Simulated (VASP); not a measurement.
# CsPbBr3 (P4/mmm) in VASP: further runs

CsPbBr3 is run at these levels: HSE06; tasks: single point.

Program: VASP 6.6.1. These are calculated values, not measurements. Logs are shortened: lines on timing, memory, paths and dates and some standing lists are left out, and cuts for length are marked.

### 1 The cell of the first run

It takes space group P4/mmm (No. 123, tetragonal). Conventional cell: a = 5.870 Å, b = 5.870 Å, c = 5.899 Å, α = 90.00°, β = 90.00°, γ = 90.00°. Within 5.4 Å of Cs (site symmetry 4/mmm) lie 12 Br at 4.15 to 4.16 Å and 8 Pb at 5.09 Å. Pb (site symmetry 4/mmm) has 6 Br at 2.94 to 2.95 Å within 3.9 Å. Within 3.9 Å of Br (site symmetry 4/mmm) lie 2 Pb at 2.95 Å. Within 3.9 Å of Br (site symmetry mmm) lie 2 Pb at 2.94 Å.

### 2 Single point, HSE06 (uniaxial x strain +0.5%)

Input file POSCAR:

```
CsPbBr3
1.0
    5.8993500000      0.0000000000      0.0000000000
    0.0000000000      5.8700000000      0.0000000000
    0.0000000000      0.0000000000      5.8700000000
Cs Pb Br
1 1 3
Direct
    0.0000000000      0.0000000000      0.0000000000
    0.5000000000      0.5000000000      0.5000000000
    0.0000000000      0.5000000000      0.5000000000
    0.5000000000      0.0000000000      0.5000000000
    0.5000000000      0.5000000000      0.0000000000
```

Input file INCAR.step1:

```
PREC = Accurate
ENCUT = 520
EDIFF = 1E-5
ISMEAR = 0
SIGMA = 0.01
LREAL = False
LASPH = True
NELM = 80
ALGO = Normal
ISIF = 2
LWAVE = True
LCHARG = False
GGA = PE
NBANDS = 30
LUSENCCL = False
```

Input file INCAR.step2:

```
PREC = Accurate
ENCUT = 520
EDIFF = 1E-6
ISMEAR = 0
SIGMA = 0.01
LREAL = False
LASPH = True
NELM = 80
ALGO = Normal
ISIF = 2
LWAVE = False
LCHARG = False
GGA = PE
LHFCALC = True
HFSCREEN = 0.2079
PRECFOCK = Fast
ISTART = 1
NBANDS = 30
LUSENCCL = False
```

Input file KPOINTS:

```
regular mesh
0
Gamma
  2 2 2
```

Potentials or basis: VASP PAW PBE potentials, release 64 (Cs_sv, Pb_d, Br).

Command:

```sh
$ cat potpaw_PBE.64/Cs_sv/POTCAR potpaw_PBE.64/Pb_d/POTCAR potpaw_PBE.64/Br/POTCAR > POTCAR
$ cp INCAR.step1 INCAR
$ mpirun -np 1 vasp_std > vasp.out
$ cp INCAR.step2 INCAR
$ mpirun -np 1 vasp_std > vasp.out
```

OUTCAR:

```text
PREC = Accurate
   ENCUT = 520
   EDIFF = 1E-6
   ISMEAR = 0
   LREAL = False
   LASPH = True
   NELM = 80
   ISIF = 2
   GGA = PE
   LHFCALC = True
   HFSCREEN = 0.2079
   PRECFOCK = Fast
   ISTART = 1

 ion  position               nearest neighbor table
   1  0.000  0.000  0.000-
   2  0.500  0.500  0.500-   4 2.94   5 2.94   5 2.94   4 2.94   3 2.95   3 2.95
   3  0.000  0.500  0.500-   2 2.95   2 2.95
   4  0.500  0.000  0.500-   2 2.94   2 2.94
   5  0.500  0.500  0.000-   2 2.94   2 2.94

  LATTYP: Found a simple tetragonal cell.
 ALAT       =     5.8700000000
 C/A-ratio  =     1.0050000000

  Lattice vectors:

 A1 = (   0.0000000000,   5.8700000000,   0.0000000000)
 A2 = (   0.0000000000,   0.0000000000,   5.8700000000)
 A3 = (   5.8993500000,   0.0000000000,   0.0000000000)

Analysis of symmetry for initial positions (statically):
=====================================================================
 Subroutine PRICEL returns:
 Original cell was already a primitive cell.

 Routine SETGRP: Setting up the symmetry group for a
 simple tetragonal supercell.

 Subroutine GETGRP returns: Found 16 space group operations
 (whereof 16 operations were pure point group operations)
 out of a pool of 16 trial point group operations.

The static configuration has the point symmetry D_4h.

Analysis of symmetry for dynamics (positions and initial velocities):
=====================================================================
 Subroutine PRICEL returns:
 Original cell was already a primitive cell.

 Routine SETGRP: Setting up the symmetry group for a
 simple tetragonal supercell.

 Subroutine GETGRP returns: Found 16 space group operations
 (whereof 16 operations were pure point group operations)
 out of a pool of 16 trial point group operations.

The dynamic configuration has the point symmetry D_4h.

 Subroutine INISYM returns: Found 16 space group operations
 (whereof 16 operations are pure point group operations),
 and found     1 'primitive' translations

----------------------------------------------------------------------------------------

                                     Primitive cell

  volume of cell :     203.2733

  direct lattice vectors                    reciprocal lattice vectors
     5.899350000  0.000000000  0.000000000     0.169510200  0.000000000  0.000000000
     0.000000000  5.870000000  0.000000000     0.000000000  0.170357751  0.000000000
     0.000000000  0.000000000  5.870000000     0.000000000  0.000000000  0.170357751

  length of vectors
     5.899350000  5.870000000  5.870000000     0.169510200  0.170357751  0.170357751

  position of ions in fractional coordinates (direct lattice)
     0.000000000  0.000000000  0.000000000
     0.500000000  0.500000000  0.500000000
     0.000000000  0.500000000  0.500000000
     0.500000000  0.000000000  0.500000000
     0.500000000  0.500000000  0.000000000

  ion indices of the primitive-cell ions
   primitive index   ion index
                 1           1
                 2           2
                 3           3
                 4           4
                 5           5

----------------------------------------------------------------------------------------

 KPOINTS: regular mesh

Automatic generation of k-mesh.
 Grid dimensions read from file:
 generate k-points for:    2    2    2

 Generating k-lattice:

  Cartesian coordinates                     Fractional coordinates (reciprocal lattice)
     0.084755100  0.000000000  0.000000000     0.500000000  0.000000000  0.000000000
     0.000000000  0.085178876  0.000000000     0.000000000  0.500000000  0.000000000
     0.000000000  0.000000000  0.085178876     0.000000000  0.000000000  0.500000000

  Length of vectors
     0.084755100  0.085178876  0.085178876

  Shift w.r.t. Gamma in fractional coordinates (k-lattice)
     0.000000000  0.000000000  0.000000000

 Subroutine IBZKPT returns following result:
 ===========================================

 Found      6 irreducible k-points:

 Following reciprocal coordinates:
            Coordinates               Weight
  0.000000  0.000000  0.000000      1.000000
  0.500000  0.000000  0.000000      1.000000
  0.000000  0.500000  0.000000      2.000000
  0.500000  0.500000  0.000000      2.000000
  0.000000  0.500000  0.500000      1.000000
  0.500000  0.500000  0.500000      1.000000
   k-points           NKPTS =      6   k-points in BZ     NKDIM =      8   number of bands    NBANDS=     30
   number of dos      NEDOS =    301   number of ions     NIONS =      5
   total plane-waves  NPLWV = 110592
   dimension x,y,z NGX =    48 NGY =   48 NGZ =   48
   dimension x,y,z NGXF=    96 NGYF=   96 NGZF=   96
   ions per type =               1   1   3
   NGX,Y,Z   is equivalent  to a cutoff of  13.53, 13.59, 13.59 a.u.
   NGXF,Y,Z  is equivalent  to a cutoff of  27.05, 27.19, 27.19 a.u.
 SYSTEM =  unknown system
   PREC   = accura    normal or accurate (medium, high low for compatibility)
   ISTART =      1    job   : 0-new  1-cont  2-samecut
   ICHARG =      0    charge: 1-file 2-atom 10-const
   ISPIN  =      1    spin polarized calculation?
   LNONCOLLINEAR =      F non collinear calculations
   LSORBIT =      F    spin-orbit coupling
   LASPH  =      T    aspherical Exc in radial PAW
   ENCUT  =  520.0 eV  38.22 Ry    6.18 a.u.  10.97 10.91 10.91*2*pi/ulx,y,z
   NELM   =     80;   NELMIN=  2; NELMDL=  0     # of ELM steps
   EDIFF  = 0.1E-05   stopping-criterion for ELM
   LREAL  =      F    real-space projection
   EDIFFG = 0.1E-04   stopping-criterion for IOM
   NSW    =      0    number of steps for IOM
   IBRION =     -1    ionic relax: 0-MD 1-quasi-New 2-CG
   NFREE  =      0    steps in history (QN), initial steepest desc. (CG)
   ISIF   =      2    stress and relaxation
   ISYM   =      3    0-nonsym 1-usesym 2-fastsym
   POTIM  = 0.5000    time-step for ionic-motion
   TEBEG  =    0.0;   TEEND  =   0.0 temperature during run
   PSTRESS=    0.0 pullay stress
   NELECT =      44.0000    total number of electrons
   NUPDOWN=      -1.0000    fix difference up-down
   EMIN   =  10.00;   EMAX   =-10.00  energy-range for DOS
   EFERMI =   0.00;   METHOD = LEGACY
   ISMEAR =     0;   SIGMA  =   0.01  broadening in eV -4-tet -1-fermi 0-gaus
   EFERMI_NEDOS =   21; number of points for ismear=-14 and -15
   IALGO  =     38    algorithm
   IMIX   =      1    mixing-type and parameters
     AMIX     =   0.40;   BMIX     =  1.00
     AMIX_MAG =   1.60;   BMIX_MAG =  1.00
  volume/ion in A,a.u.               =      40.65       274.35
  Fermi-wavevector in a.u.,A,eV,Ry     =   0.982952  1.857510 13.145873  0.966194
  Thomas-Fermi vector in A             =   2.114073
   LORBIT       =      0    0 simple, 1 ext, 2 COOP (PROOUT), +10 PAW based schemes
   GGA     = PE    functional components
   LHFCALC =     T    Hartree Fock is set to
   PRECFOCK=fast      Normal, Fast or Accurate (Low or Medium for compatibility)
   ENCUT4O =  -1.0   cutoff for four orbital integrals eV
   NKREDX  =     1    reduce k-point grid by
   NKREDY  =     1    reduce k-point grid by
   NKREDZ  =     1    reduce k-point grid by
   AEXX    =    0.2500 exact exchange contribution
   HFSCREEN=    0.2079 screening length (either q_TF or 0.3 A-1)
   HFSCREENC=   0.2079 screening length for correlation (either q_TF or 0.3 A-1)
   ENCUTFOCK=  -1.0 apply spherical cutoff to Coloumb kernel
   IVDW    =     0    specifies the selected vdW correction
   LEPSILON=     F    determine dielectric tensor
   LRPA    =     F    only Hartree local field effects (RPA)
 non-spin polarized calculation
 Gauss-broadening in eV      SIGMA  =   0.01
  energy-cutoff  :      520.00
  volume of cell :      203.27
 maximum number of plane-waves:      5520
 NGX is ok and might be reduce to    48
  NGX = 24; NGY = 24; NGZ = 24

 number of electron      43.9999998 magnetization

 Free energy of the ion-electron system (eV)
  ---------------------------------------------------
  ext. energy  EPLUGINS =         0.00000000
  ---------------------------------------------------
  free energy    TOTEN  =       -18.22478755 eV

  energy without entropy =      -18.22478755  energy(sigma->0) =      -18.22478755

 E-fermi :   0.8880     XC(G=0):  -6.3832

 val. band max:        0.7773457598   @ k =   0.5000   0.5000   0.5000
 cond. band min:       2.9835170220   @ k =   0.5000   0.5000   0.5000
 fundamental gap:      2.2061712622
 Fermi energy:         0.8880164854

 k-point     1 :       0.0000    0.0000    0.0000
  band No.  band energies     occupation
      1     -22.3191      2.00000
      2     -17.8943      2.00000
      3     -17.8875      2.00000
      4     -17.7256      2.00000
      5     -17.7256      2.00000
      6     -17.7249      2.00000
[... 22 lines left out ...]
     29       7.6899      0.00000
     30       7.7788      0.00000

 k-point     2 :       0.5000    0.0000    0.0000
  band No.  band energies     occupation
      1     -22.3180      2.00000
      2     -17.8942      2.00000
      3     -17.8337      2.00000
      4     -17.7268      2.00000
      5     -17.7268      2.00000
      6     -17.7249      2.00000
[... 22 lines left out ...]
     29       7.0964      0.00000
     30       7.9015      0.00000

 k-point     3 :       0.0000    0.5000    0.0000
  band No.  band energies     occupation
      1     -22.3179      2.00000
      2     -17.8892      2.00000
      3     -17.8338      2.00000
      4     -17.7269      2.00000
      5     -17.7261      2.00000
      6     -17.7256      2.00000
[... 22 lines left out ...]
     29       7.0895      0.00000
     30       7.8924      0.00000

 k-point     4 :       0.5000    0.5000    0.0000
  band No.  band energies     occupation
      1     -22.3169      2.00000
      2     -17.8660      2.00000
      3     -17.7996      2.00000
      4     -17.7281      2.00000
      5     -17.7267      2.00000
      6     -17.7261      2.00000
[... 22 lines left out ...]
     29       7.8495      0.00000
     30       7.8582      0.00000

 k-point     5 :       0.0000    0.5000    0.5000
  band No.  band energies     occupation
      1     -22.3168      2.00000
      2     -17.8591      2.00000
      3     -17.8015      2.00000
      4     -17.7275      2.00000
      5     -17.7268      2.00000
      6     -17.7268      2.00000
[... 22 lines left out ...]
     29       7.8349      0.00000
     30       7.8349      0.00000

 k-point     6 :       0.5000    0.5000    0.5000
  band No.  band energies     occupation
      1     -22.3160      2.00000
      2     -17.8015      2.00000
      3     -17.7990      2.00000
      4     -17.7281      2.00000
      5     -17.7281      2.00000
      6     -17.7275      2.00000
[... 22 lines left out ...]
     29       6.8681      0.00000
     30       8.1664      0.00000

------------------------ aborting loop because EDIFF is reached ----------------------------------------

  FORCE on cell =-STRESS in cart. coord.  units (eV):
  Direction    XX          YY          ZZ          XY          YZ          ZX
  --------------------------------------------------------------------------------------
  -------------------------------------------------------------------------------------
  Total        2.5325623      2.8823759      2.8823759     -0.0000000      0.0000000      0.0000000
  in kB       19.9613702     22.7185616     22.7185616     -0.0000000      0.0000000      0.0000000
  external PRESSURE =      21.7994978 kB  Pullay stress =       0.0000000 kB

 VOLUME and BASIS-vectors are now :
 -----------------------------------------------------------------------------
  energy-cutoff  :      520.00
  volume of cell :      203.27
      direct lattice vectors                 reciprocal lattice vectors
     5.899350000  0.000000000  0.000000000     0.169510200  0.000000000  0.000000000
     0.000000000  5.870000000  0.000000000     0.000000000  0.170357751  0.000000000
     0.000000000  0.000000000  5.870000000     0.000000000  0.000000000  0.170357751

 POSITION                                       TOTAL-FORCE (eV/Angst)
 -----------------------------------------------------------------------------------
      0.00000      0.00000      0.00000         0.000000      0.000000      0.000000
      2.94968      2.93500      2.93500         0.000000      0.000000      0.000000
      0.00000      2.93500      2.93500         0.000000      0.000000      0.000000
      2.94968      0.00000      2.93500         0.000000      0.000000      0.000000
      2.94968      2.93500      0.00000         0.000000      0.000000      0.000000
 -----------------------------------------------------------------------------------
    total drift:                                0.000004      0.000000      0.000000

  FREE ENERGIE OF THE ION-ELECTRON SYSTEM (eV)
  ---------------------------------------------------
  free  energy   TOTEN  =       -18.2247875546 eV

  energy  without entropy=      -18.2247875546  energy(sigma->0) =      -18.22478755
```

Wall time 2.9 min (1 × NVIDIA H100 80GB with 1 thread of AMD EPYC 7R13 (Zen 3), shared host); peak memory 1.4 GiB.

What came out:

* Free energy: -18.2248 eV
* Pressure: 2.2 GPa
* Band gap on the k mesh: 2.21 eV

Stress tensor (GPa, compression positive):
```
2.00 0.00 0.00
0.00 2.27 0.00
0.00 0.00 2.27
```

Caveat: the k points lie up to 0.54 Å⁻¹ apart; the cell differs from its parent crystal (uniaxial x strain +0.5%); the PAW data sets were made with another functional, which shifts forces and pressure a little; spin-orbit coupling is left out, which moves the levels of the heavy elements. A k mesh can miss the band edges.

(Part 1 of 2 ends here.)
